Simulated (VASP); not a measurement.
# MgRh (Pm-3m) in VASP: notebook

Runs on MgRh. Level: r2SCAN. Tasks: single point, relaxation of cell and atoms, relaxation of the atoms.

Everything below comes from runs of VASP 6.6.1. Logs are shortened: lines on timing, memory, paths and dates and some standing lists are left out, and cuts for length are marked.

## 1. The cell of the first run

The structure is cubic, space group Pm-3m (No. 221). The conventional cell has a = 3.114 Å, b = 3.114 Å, c = 3.114 Å, α = 90.00°, β = 90.00°, γ = 90.00°. Within 3.6 Å of Mg (site symmetry m-3m) lie 8 Rh at 2.70 Å and 6 Mg at 3.11 Å. Rh (site symmetry m-3m) has 8 Mg at 2.70 Å and 6 Rh at 3.11 Å within 3.6 Å.

## 2. Single point, r2SCAN

File POSCAR:

```
MgRh
1.0
    3.1138077700      0.0000000000      0.0000000000
    0.0000000000      3.1138077700      0.0000000000
    0.0000000000      0.0000000000      3.1138077700
Mg Rh
1 1
Direct
    0.0000000000      0.0000000000      0.0000000000
    0.5000000000      0.5000000000      0.5000000000
```

File INCAR.step1:

```
PREC = Accurate
ENCUT = 520
ISMEAR = -1
SIGMA = 0.1
LREAL = False
LASPH = True
NELM = 60
NBANDS = 16
GGA = PE
ALGO = Normal
EDIFF = 1E-4
LWAVE = True
LCHARG = False
```

File INCAR.step2:

```
PREC = Accurate
ENCUT = 520
EDIFF = 1E-6
ISMEAR = -1
SIGMA = 0.1
LREAL = False
LASPH = True
NELM = 60
ALGO = Normal
ISIF = 2
LWAVE = False
LCHARG = True
METAGGA = R2SCAN
LMIXTAU = True
LELF = True
LVHAR = True
NBANDS = 16
ISTART = 1
```

File KPOINTS:

```
regular mesh
0
Gamma
  11 11 11
```

Potentials or basis: VASP PAW PBE potentials, release 64 (Mg, Rh_pv).

Started as:

```bash
> cat potpaw_PBE.64/Mg/POTCAR potpaw_PBE.64/Rh_pv/POTCAR > POTCAR
> cp INCAR.step1 INCAR
> mpirun -np 1 vasp_std > vasp.out
> cp INCAR.step2 INCAR
> mpirun -np 1 vasp_std > vasp.out
```

OUTCAR:

```text
PREC = Accurate
   ENCUT = 520
   EDIFF = 1E-6
   ISMEAR = -1
   LREAL = False
   LASPH = True
   NELM = 60
   ISIF = 2
   METAGGA = R2SCAN
   ISTART = 1

 ion  position               nearest neighbor table
   1  0.000  0.000  0.000-   2 2.70   2 2.70   2 2.70   2 2.70   2 2.70   2 2.70   2 2.70   2 2.70

   2  0.500  0.500  0.500-   1 2.70   1 2.70   1 2.70   1 2.70   1 2.70   1 2.70   1 2.70   1 2.70

  LATTYP: Found a simple cubic cell.
 ALAT       =     3.1138077700

  Lattice vectors:

 A1 = (   3.1138077700,   0.0000000000,   0.0000000000)
 A2 = (   0.0000000000,   3.1138077700,   0.0000000000)
 A3 = (   0.0000000000,   0.0000000000,   3.1138077700)

Analysis of symmetry for initial positions (statically):
=====================================================================
 Subroutine PRICEL returns:
 Original cell was already a primitive cell.

 Routine SETGRP: Setting up the symmetry group for a
 simple cubic supercell.

 Subroutine GETGRP returns: Found 48 space group operations
 (whereof 48 operations were pure point group operations)
 out of a pool of 48 trial point group operations.

The static configuration has the point symmetry O_h .

Analysis of symmetry for dynamics (positions and initial velocities):
=====================================================================
 Subroutine PRICEL returns:
 Original cell was already a primitive cell.

 Routine SETGRP: Setting up the symmetry group for a
 simple cubic supercell.

 Subroutine GETGRP returns: Found 48 space group operations
 (whereof 48 operations were pure point group operations)
 out of a pool of 48 trial point group operations.

The dynamic configuration has the point symmetry O_h .

 Subroutine INISYM returns: Found 48 space group operations
 (whereof 48 operations are pure point group operations),
 and found     1 'primitive' translations

----------------------------------------------------------------------------------------

                                     Primitive cell

  volume of cell :      30.1909

  direct lattice vectors                    reciprocal lattice vectors
     3.113807770  0.000000000  0.000000000     0.321150204  0.000000000  0.000000000
[... 75 lines left out ...]
   NGXF,Y,Z  is equivalent  to a cutoff of  25.63, 25.63, 25.63 a.u.
 SYSTEM =  unknown system
   PREC   = accura    normal or accurate (medium, high low for compatibility)
   ISTART =      1    job   : 0-new  1-cont  2-samecut
   ICHARG =      0    charge: 1-file 2-atom 10-const
   ISPIN  =      1    spin polarized calculation?
   LNONCOLLINEAR =      F non collinear calculations
   LSORBIT =      F    spin-orbit coupling
   LASPH  =      T    aspherical Exc in radial PAW
   ENCUT  =  520.0 eV  38.22 Ry    6.18 a.u.   5.79  5.79  5.79*2*pi/ulx,y,z
   NELM   =     60;   NELMIN=  2; NELMDL=  0     # of ELM steps
   EDIFF  = 0.1E-05   stopping-criterion for ELM
   LREAL  =      F    real-space projection
   EDIFFG = 0.1E-04   stopping-criterion for IOM
   NSW    =      0    number of steps for IOM
   IBRION =     -1    ionic relax: 0-MD 1-quasi-New 2-CG
   NFREE  =      0    steps in history (QN), initial steepest desc. (CG)
   ISIF   =      2    stress and relaxation
   ISYM   =      2    0-nonsym 1-usesym 2-fastsym
   POTIM  = 0.5000    time-step for ionic-motion
   TEBEG  =    0.0;   TEEND  =   0.0 temperature during run
   PSTRESS=    0.0 pullay stress
   NELECT =      17.0000    total number of electrons
   NUPDOWN=      -1.0000    fix difference up-down
   EMIN   =  10.00;   EMAX   =-10.00  energy-range for DOS
   EFERMI =   0.00;   METHOD = LEGACY
   ISMEAR =    -1;   SIGMA  =   0.10  broadening in eV -4-tet -1-fermi 0-gaus
   EFERMI_NEDOS =   21; number of points for ismear=-14 and -15
   IALGO  =     38    algorithm
   IMIX   =      4    mixing-type and parameters
     AMIX     =   0.40;   BMIX     =  1.00
     AMIX_MAG =   1.60;   BMIX_MAG =  1.00
  volume/ion in A,a.u.               =      15.10       101.87
  Fermi-wavevector in a.u.,A,eV,Ry     =   1.351863  2.554651 24.865103  1.827534
  Thomas-Fermi vector in A             =   2.479249
   LORBIT       =      0    0 simple, 1 ext, 2 COOP (PROOUT), +10 PAW based schemes
   METAGGA = R2SCAN    functional components
   LHFCALC =     F    Hartree Fock is set to
   AEXX    =    0.0000 exact exchange contribution
   IVDW    =     0    specifies the selected vdW correction
   LEPSILON=     F    determine dielectric tensor
   LRPA    =     F    only Hartree local field effects (RPA)
 non-spin polarized calculation
  energy-cutoff  :      520.00
  volume of cell :       30.19
 maximum number of plane-waves:       831
 NGX is ok and might be reduce to    24
   NGX = 11   NGY = 11   NGZ = 11

 number of electron      17.0000007 magnetization

 Free energy of the ion-electron system (eV)
  ---------------------------------------------------
  ext. energy  EPLUGINS =         0.00000000
  ---------------------------------------------------
  free energy    TOTEN  =       -29.26212562 eV

  energy without entropy =      -29.22269574  energy(sigma->0) =      -29.24241068

 E-fermi :   6.4644     XC(G=0): -12.4802

 val. band max:        6.4493059157   @ k =   0.3636   0.3636   0.1818
 cond. band min:       6.5553318245   @ k =   0.4545   0.2727   0.0909
 fundamental gap:      0.1060259088
 Fermi energy:         6.4643560848

 k-point     1 :       0.0000    0.0000    0.0000
  band No.  band energies     occupation
      1     -40.1125      2.00000
      2     -40.1125      2.00000
      3     -40.1125      2.00000
      4      -0.7923      2.00000
      5       3.5181      2.00000
      6       3.5181      2.00000
[... 433 lines left out ...]
      3     -40.1149      2.00000
      4       0.7662      2.00000
      5       3.9287      2.00000
      6       4.0451      2.00000
[... 8 lines left out ...]
     15      23.4990      0.00000
     16      24.3433      0.00000

 [... further k-points ...]
[... 5 lines left out ...]
  --------------------------------------------------------------------------------------
  -------------------------------------------------------------------------------------
  Total       -0.5297079     -0.5297079     -0.5297079     -0.0000000     -0.0000000      0.0000000
  in kB      -28.1106989    -28.1106989    -28.1106989     -0.0000000     -0.0000000      0.0000000
  external PRESSURE =     -28.1106989 kB  Pullay stress =       0.0000000 kB

 VOLUME and BASIS-vectors are now :
 -----------------------------------------------------------------------------
  energy-cutoff  :      520.00
  volume of cell :       30.19
      direct lattice vectors                 reciprocal lattice vectors
     3.113807770  0.000000000  0.000000000     0.321150204  0.000000000  0.000000000
     0.000000000  3.113807770  0.000000000     0.000000000  0.321150204  0.000000000
     0.000000000  0.000000000  3.113807770     0.000000000  0.000000000  0.321150204

 POSITION                                       TOTAL-FORCE (eV/Angst)
 -----------------------------------------------------------------------------------
      0.00000      0.00000      0.00000         0.000000      0.000000      0.000000
      1.55690      1.55690      1.55690         0.000000      0.000000      0.000000
 -----------------------------------------------------------------------------------
    total drift:                                0.000000     -0.000000     -0.000000

  FREE ENERGIE OF THE ION-ELECTRON SYSTEM (eV)
  ---------------------------------------------------
  free  energy   TOTEN  =       -29.2621256200 eV

  energy  without entropy=      -29.2226957416  energy(sigma->0) =      -29.24241068
```

OSZICAR.step1:

```text
N       E                     dE             d eps       ncg     rms          rms(c)
DAV:   1     0.129405953171E+03    0.12941E+03   -0.99277E+03  1824   0.101E+03
DAV:   2    -0.790057008379E+01   -0.13731E+03   -0.13057E+03  2032   0.300E+02
DAV:   3    -0.990443610793E+01   -0.20039E+01   -0.19994E+01  2272   0.396E+01
DAV:   4    -0.991625472174E+01   -0.11819E-01   -0.11818E-01  2088   0.312E+00
DAV:   5    -0.991642897759E+01   -0.17426E-03   -0.17426E-03  2280   0.390E-01    0.534E+00
DAV:   6    -0.975673729157E+01    0.15969E+00   -0.94191E-01  1904   0.110E+01    0.181E+00
DAV:   7    -0.968357969017E+01    0.73158E-01   -0.13189E-01  1992   0.429E+00    0.119E+00
DAV:   8    -0.967310699139E+01    0.10473E-01   -0.81630E-03  2168   0.791E-01    0.897E-02
DAV:   9    -0.967297329093E+01    0.13370E-03   -0.33720E-04  2144   0.179E-01    0.602E-02
DAV:  10    -0.967296620163E+01    0.70893E-05   -0.13519E-05  1144   0.417E-02
   1 F= -.96729662E+01 E0= -.96504723E+01  d E =-.449878E-01
```

Run time: 44 s. Hardware: 1 thread of Intel Xeon Platinum 8259CL at 2.50GHz (Skylake/Cascade Lake), shared host; peak memory 0.17 GiB.

What came out:

| Property | Result |
| --- | --- |
| Free energy | -29.2621 eV |
| Pressure | -2.8 GPa |
| Band gap on the k mesh | zero (an odd number of electrons rules out a gap without spin polarisation) |

Caveat: the PAW data sets were made with another functional, which shifts forces and pressure a little.

## 3. Single point, r2SCAN

This run uses another cell than the first one, of 15.39 Å³/atom.

File POSCAR:

```
MgRh
1.0
    3.1340278700      0.0000000000      0.0000000000
    0.0000000000      3.1340278700      0.0000000000
    0.0000000000      0.0000000000      3.1340278700
Mg Rh
1 1
Direct
    0.0000000000      0.0000000000      0.0000000000
    0.5000000000      0.5000000000      0.5000000000
```

File INCAR.step1:

```
SYSTEM = MgRh
PREC = Accurate ; ENCUT = 520
ISMEAR = -1 ; SIGMA = 0.1
LREAL = .False. ; LASPH = .True.
NELM = 80 ; NBANDS = 16
GGA = PE ; ALGO = Normal
EDIFF = 1E-4 ; LWAVE = .True.
LCHARG = .False.
```

File INCAR.step2:

```
SYSTEM = MgRh
PREC = Accurate ; ENCUT = 520
EDIFF = 1E-6 ; ISMEAR = -1
SIGMA = 0.1 ; LREAL = .False.
LASPH = .True. ; NELM = 80
ALGO = Normal ; ISIF = 2
LWAVE = .False. ; LCHARG = .False.
METAGGA = R2SCAN ; LMIXTAU = .True.
NBANDS = 16 ; ISTART = 1
```

File KPOINTS:

```
Automatic mesh
0
Gamma
  11 11 11
  0 0 0
```

Potentials or basis: VASP PAW PBE potentials, release 64 (Mg, Rh_pv).

Started as:

```bash
> cat potpaw_PBE.64/Mg/POTCAR potpaw_PBE.64/Rh_pv/POTCAR > POTCAR
> cp INCAR.step1 INCAR
> mpirun -np 1 vasp_std > vasp.out
> cp INCAR.step2 INCAR
> mpirun -np 1 vasp_std > vasp.out
```

It took 43 s on 1 thread of Intel Xeon Platinum 8259CL at 2.50GHz (Skylake/Cascade Lake), shared host; peak memory 0.16 GiB.

Results (log left out):

- Free energy: -29.2478 eV
- Pressure: -5.0 GPa
- Band gap on the k mesh: zero (an odd number of electrons rules out a gap without spin polarisation)

Levels at points of the mesh, in eV from the Fermi level:
| k point | band 7 | band 8 | band 9 | band 10 | band 11 | band 12 |
| --- | --- | --- | --- | --- | --- | --- |
| (0.00, 0.00, 0.00) | -0.29 | -0.29 | -0.29 | 8.67 | 8.67 | 8.67 |

Caveat: the cell stands under tension; the PAW data sets were made with another functional, which shifts forces and pressure a little.

[end of part 1 of 2]

The gap in the log of VASP goes by the Fermi energy; the results here count the filled bands.